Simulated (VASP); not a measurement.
# LaTe (Fm-3m) in VASP: notebook

One crystal, LaTe, is run at these levels: PBE; tasks: single point.

All numbers are computed with VASP 6.6.1; they aren't measurements. Logs are shortened: lines on timing, memory, paths and dates and some standing lists are left out, and cuts for length are marked.

### Step 1. The crystal as given

It takes space group Fm-3m (No. 225, cubic). The conventional cell has a = 6.436 Å, b = 6.436 Å, c = 6.436 Å, α = 90.00°, β = 90.00°, γ = 90.00°. Around La (site symmetry m-3m) lie 6 Te at 3.22 Å. Te (site symmetry m-3m) has 6 La at 3.22 Å as nearest neighbours.

### Step 2. Single point, PBE

Contents of INCAR:

```
SYSTEM = LaTe
  PREC = Accurate
  ENCUT = 520
  EDIFF = 1E-7
  ISMEAR = 0
  SIGMA = 0.023
  LREAL = .FALSE.
  LASPH = .TRUE.
  NELM = 80
  ALGO = Normal
  ISIF = 2
  LWAVE = .FALSE.
  LCHARG = .FALSE.
  GGA = PE
  NBANDS = 16
```

Contents of KPOINTS:

```
regular mesh
0
G
  7 7 7
  0 0 0
```

Contents of POSCAR:

```
LaTe
1.0
    0.0000000000      3.2180000000      3.2180000000
    3.2180000000      0.0000000000      3.2180000000
    3.2180000000      3.2180000000      0.0000000000
La Te
1 1
Direct
    0.0000000000      0.0000000000      0.0000000000
    0.5000000000      0.5000000000      0.5000000000
```

Potentials or basis: VASP PAW PBE potentials, release 64 (La, Te).

Launch:

```
> cat potpaw_PBE.64/La/POTCAR potpaw_PBE.64/Te/POTCAR > POTCAR
> mpirun -np 1 vasp_std > vasp.out
```

OUTCAR:

```text
SYSTEM = LaTe
   PREC = Accurate
   ENCUT = 520
   EDIFF = 1E-7
   ISMEAR = 0
   LREAL = .FALSE.
   LASPH = .TRUE.
   NELM = 80
   ISIF = 2
   GGA = PE

 ion  position               nearest neighbor table
   1  0.000  0.000  0.000-   2 3.22   2 3.22   2 3.22   2 3.22   2 3.22   2 3.22
   2  0.500  0.500  0.500-   1 3.22   1 3.22   1 3.22   1 3.22   1 3.22   1 3.22

  LATTYP: Found a face centered cubic cell.
 ALAT       =     6.4360000000

  Lattice vectors:

 A1 = (   0.0000000000,   3.2180000000,   3.2180000000)
 A2 = (   3.2180000000,   0.0000000000,   3.2180000000)
 A3 = (   3.2180000000,   3.2180000000,   0.0000000000)

Analysis of symmetry for initial positions (statically):
=====================================================================
 Subroutine PRICEL returns:
 Original cell was already a primitive cell.

 Routine SETGRP: Setting up the symmetry group for a
 face centered cubic supercell.

 Subroutine GETGRP returns: Found 48 space group operations
 (whereof 48 operations were pure point group operations)
 out of a pool of 48 trial point group operations.

The static configuration has the point symmetry O_h .

Analysis of symmetry for dynamics (positions and initial velocities):
=====================================================================
 Subroutine PRICEL returns:
 Original cell was already a primitive cell.

 Routine SETGRP: Setting up the symmetry group for a
 face centered cubic supercell.

 Subroutine GETGRP returns: Found 48 space group operations
 (whereof 48 operations were pure point group operations)
 out of a pool of 48 trial point group operations.

The dynamic configuration has the point symmetry O_h .

 Subroutine INISYM returns: Found 48 space group operations
 (whereof 48 operations are pure point group operations),
 and found     1 'primitive' translations

----------------------------------------------------------------------------------------

                                     Primitive cell

  volume of cell :      66.6482

  direct lattice vectors                    reciprocal lattice vectors
     0.000000000  3.218000000  3.218000000    -0.155376010  0.155376010  0.155376010
     3.218000000  0.000000000  3.218000000     0.155376010 -0.155376010  0.155376010
     3.218000000  3.218000000  0.000000000     0.155376010  0.155376010 -0.155376010

  length of vectors
     4.550939244  4.550939244  4.550939244     0.269119144  0.269119144  0.269119144

  position of ions in fractional coordinates (direct lattice)
     0.000000000  0.000000000  0.000000000
     0.500000000  0.500000000  0.500000000

  ion indices of the primitive-cell ions
   primitive index   ion index
                 1           1
                 2           2

----------------------------------------------------------------------------------------

 KPOINTS: regular mesh

Automatic generation of k-mesh.
 Grid dimensions read from file:
 generate k-points for:    7    7    7

 Generating k-lattice:

  Cartesian coordinates                     Fractional coordinates (reciprocal lattice)
    -0.022196573  0.022196573  0.022196573     0.142857143  0.000000000  0.000000000
     0.022196573 -0.022196573  0.022196573     0.000000000  0.142857143  0.000000000
     0.022196573  0.022196573 -0.022196573     0.000000000  0.000000000  0.142857143

  Length of vectors
     0.038445592  0.038445592  0.038445592

  Shift w.r.t. Gamma in fractional coordinates (k-lattice)
     0.000000000  0.000000000  0.000000000

 Subroutine IBZKPT returns following result:
 ===========================================

 Found     20 irreducible k-points:

 Following reciprocal coordinates:
            Coordinates               Weight
  0.000000  0.000000  0.000000      1.000000
  0.142857  0.000000  0.000000      8.000000
  0.285714  0.000000  0.000000      8.000000
  0.428571  0.000000  0.000000      8.000000
  0.142857  0.142857  0.000000      6.000000
  0.285714  0.142857  0.000000     24.000000
[... 12 lines left out ...]
 -0.428571  0.428571  0.142857     24.000000
 -0.285714  0.428571  0.142857     24.000000
   k-points           NKPTS =     20   k-points in BZ     NKDIM =     20   number of bands    NBANDS=     16
   number of dos      NEDOS =    301   number of ions     NIONS =      2
   total plane-waves  NPLWV =  46656
   dimension x,y,z NGX =    36 NGY =   36 NGZ =   36
   dimension x,y,z NGXF=    72 NGYF=   72 NGZF=   72
   ions per type =               1   1
   NGX,Y,Z   is equivalent  to a cutoff of  13.15, 13.15, 13.15 a.u.
   NGXF,Y,Z  is equivalent  to a cutoff of  26.30, 26.30, 26.30 a.u.
 SYSTEM =  LaTe
   PREC   = accura    normal or accurate (medium, high low for compatibility)
   ISTART =      0    job   : 0-new  1-cont  2-samecut
   ICHARG =      2    charge: 1-file 2-atom 10-const
   ISPIN  =      1    spin polarized calculation?
   LNONCOLLINEAR =      F non collinear calculations
   LSORBIT =      F    spin-orbit coupling
   LASPH  =      T    aspherical Exc in radial PAW
   ENCUT  =  520.0 eV  38.22 Ry    6.18 a.u.   8.46  8.46  8.46*2*pi/ulx,y,z
   NELM   =     80;   NELMIN=  2; NELMDL= -5     # of ELM steps
   EDIFF  = 0.1E-06   stopping-criterion for ELM
   LREAL  =      F    real-space projection
   EDIFFG = 0.1E-05   stopping-criterion for IOM
   NSW    =      0    number of steps for IOM
   IBRION =     -1    ionic relax: 0-MD 1-quasi-New 2-CG
   NFREE  =      0    steps in history (QN), initial steepest desc. (CG)
   ISIF   =      2    stress and relaxation
   ISYM   =      2    0-nonsym 1-usesym 2-fastsym
   POTIM  = 0.5000    time-step for ionic-motion
   TEBEG  =    0.0;   TEEND  =   0.0 temperature during run
   PSTRESS=    0.0 pullay stress
   NELECT =      17.0000    total number of electrons
   NUPDOWN=      -1.0000    fix difference up-down
   EMIN   =  10.00;   EMAX   =-10.00  energy-range for DOS
   EFERMI =   0.00;   METHOD = LEGACY
   ISMEAR =     0;   SIGMA  =   0.02  broadening in eV -4-tet -1-fermi 0-gaus
   EFERMI_NEDOS =   21; number of points for ismear=-14 and -15
   IALGO  =     38    algorithm
   IMIX   =      4    mixing-type and parameters
     AMIX     =   0.40;   BMIX     =  1.00
     AMIX_MAG =   1.60;   BMIX_MAG =  1.00
  volume/ion in A,a.u.               =      33.32       224.88
  Fermi-wavevector in a.u.,A,eV,Ry     =   1.038234  1.961977 14.666116  1.077929
  Thomas-Fermi vector in A             =   2.172708
   LORBIT       =      0    0 simple, 1 ext, 2 COOP (PROOUT), +10 PAW based schemes
   GGA     = PE    functional components
   LHFCALC =     F    Hartree Fock is set to
   AEXX    =    0.0000 exact exchange contribution
   IVDW    =     0    specifies the selected vdW correction
   LEPSILON=     F    determine dielectric tensor
   LRPA    =     F    only Hartree local field effects (RPA)
 non-spin polarized calculation
 Gauss-broadening in eV      SIGMA  =   0.02
  energy-cutoff  :      520.00
  volume of cell :       66.65
 maximum number of plane-waves:      1814
 NGX is ok and might be reduce to    36
   NGX = 17   NGY = 17   NGZ = 17

 number of electron      16.9999999 magnetization

 Free energy of the ion-electron system (eV)
  ---------------------------------------------------
  ext. energy  EPLUGINS =         0.00000000
  ---------------------------------------------------
  free energy    TOTEN  =       -11.19986475 eV

  energy without entropy =      -11.19888909  energy(sigma->0) =      -11.19937692

 E-fermi :   8.4659     XC(G=0):  -9.5484

 val. band max:        8.3987061489   @ k =   0.1429   0.0000   0.0000
 cond. band min:       8.4691804202   @ k =   0.4286   0.1429   0.0000
 fundamental gap:      0.0704742713
 Fermi energy:         8.4659196041

 k-point     1 :       0.0000    0.0000    0.0000
  band No.  band energies     occupation
      1     -25.1069      2.00000
      2      -8.7696      2.00000
      3      -8.7696      2.00000
      4      -8.7696      2.00000
      5      -3.9529      2.00000
      6       6.0518      2.00000
[... 8 lines left out ...]
     15       9.8771      0.00000
     16       9.8772      0.00000

 k-point     2 :       0.1429    0.0000    0.0000
  band No.  band energies     occupation
      1     -25.1027      2.00000
      2      -8.8692      2.00000
      3      -8.7722      2.00000
      4      -8.7722      2.00000
      5      -3.7520      2.00000
      6       5.2466      2.00000
[... 8 lines left out ...]
     15       9.8796      0.00000
     16       9.9090      0.00000

 k-point     3 :       0.2857    0.0000    0.0000
  band No.  band energies     occupation
      1     -25.0932      2.00000
      2      -9.0740      2.00000
      3      -8.7781      2.00000
      4      -8.7781      2.00000
      5      -3.2955      2.00000
      6       4.0142      2.00000
[... 8 lines left out ...]
     15       9.8853      0.00000
     16      10.0515      0.00000

 k-point     4 :       0.4286    0.0000    0.0000
  band No.  band energies     occupation
      1     -25.0856      2.00000
      2      -9.2231      2.00000
      3      -8.7828      2.00000
      4      -8.7828      2.00000
      5      -2.9117      2.00000
      6       3.2272      2.00000
[... 8 lines left out ...]
     15       9.8899      0.00000
     16      10.4415      0.00000
[... 248 lines left out ...]
 k-point    18 :      -0.4286    0.2857    0.1429
  band No.  band energies     occupation
      1     -25.0806      2.00000
      2      -9.1142      2.00000
      3      -8.8983      2.00000
      4      -8.8271      2.00000
      5      -3.1614      2.00000
      6       3.8027      2.00000
[... 8 lines left out ...]
     15       9.8406      0.00000
     16      10.2265      0.00000

 k-point    19 :      -0.4286    0.4286    0.1429
  band No.  band energies     occupation
      1     -25.0780      2.00000
      2      -9.0445      2.00000
      3      -8.9114      2.00000
      4      -8.8898      2.00000
      5      -3.3977      2.00000
      6       4.4352      2.00000
[... 8 lines left out ...]
     15       9.8402      0.00000
     16      10.1594      0.00000

 k-point    20 :      -0.2857    0.4286    0.1429
  band No.  band energies     occupation
      1     -25.0774      2.00000
      2      -9.0127      2.00000
      3      -8.9834      2.00000
      4      -8.8761      2.00000
      5      -3.2923      2.00000
      6       4.2381      2.00000
[... 8 lines left out ...]
     15       9.8400      0.00000
     16      10.2190      0.00000

------------------------ aborting loop because EDIFF is reached ----------------------------------------

  FORCE on cell =-STRESS in cart. coord.  units (eV):
  Direction    XX          YY          ZZ          XY          YZ          ZX
  --------------------------------------------------------------------------------------
  -------------------------------------------------------------------------------------
  Total        0.5382506      0.5382506      0.5382506      0.0000000      0.0000000      0.0000000
  in kB       12.9391861     12.9391861     12.9391861      0.0000000      0.0000000      0.0000000
  external PRESSURE =      12.9391861 kB  Pullay stress =       0.0000000 kB

 VOLUME and BASIS-vectors are now :
 -----------------------------------------------------------------------------
  energy-cutoff  :      520.00
  volume of cell :       66.65
      direct lattice vectors                 reciprocal lattice vectors
     0.000000000  3.218000000  3.218000000    -0.155376010  0.155376010  0.155376010
     3.218000000  0.000000000  3.218000000     0.155376010 -0.155376010  0.155376010
     3.218000000  3.218000000  0.000000000     0.155376010  0.155376010 -0.155376010

 POSITION                                       TOTAL-FORCE (eV/Angst)
 -----------------------------------------------------------------------------------
      0.00000      0.00000      0.00000        -0.000000      0.000000     -0.000000
      3.21800      3.21800      3.21800         0.000000     -0.000000      0.000000
 -----------------------------------------------------------------------------------
    total drift:                                0.000000      0.000000      0.000000

  FREE ENERGIE OF THE ION-ELECTRON SYSTEM (eV)
  ---------------------------------------------------
  free  energy   TOTEN  =       -11.1998647511 eV

  energy  without entropy=      -11.1988890926  energy(sigma->0) =      -11.19937692
```

Run time: 13 s. Hardware: 1 thread of Intel Xeon 6975P-C (Granite Rapids), shared host; peak memory 0.22 GiB.

Results:

```
Free energy            : -11.1999 eV
Pressure               : 1.3 GPa
Band gap on the k mesh : none (metal or under the smearing width)
```

Levels at points of the mesh, in eV from the Fermi level:
| k point | band 7 | band 8 | band 9 | band 10 | band 11 | band 12 |
| --- | --- | --- | --- | --- | --- | --- |
| (0.00, 0.00, 0.00) | -2.41 | -2.41 | -0.11 | -0.11 | -0.11 | 0.54 |

The run has no spin-orbit coupling, so splittings on La, Te are missing.

(Part 1 of 2 ends here.)
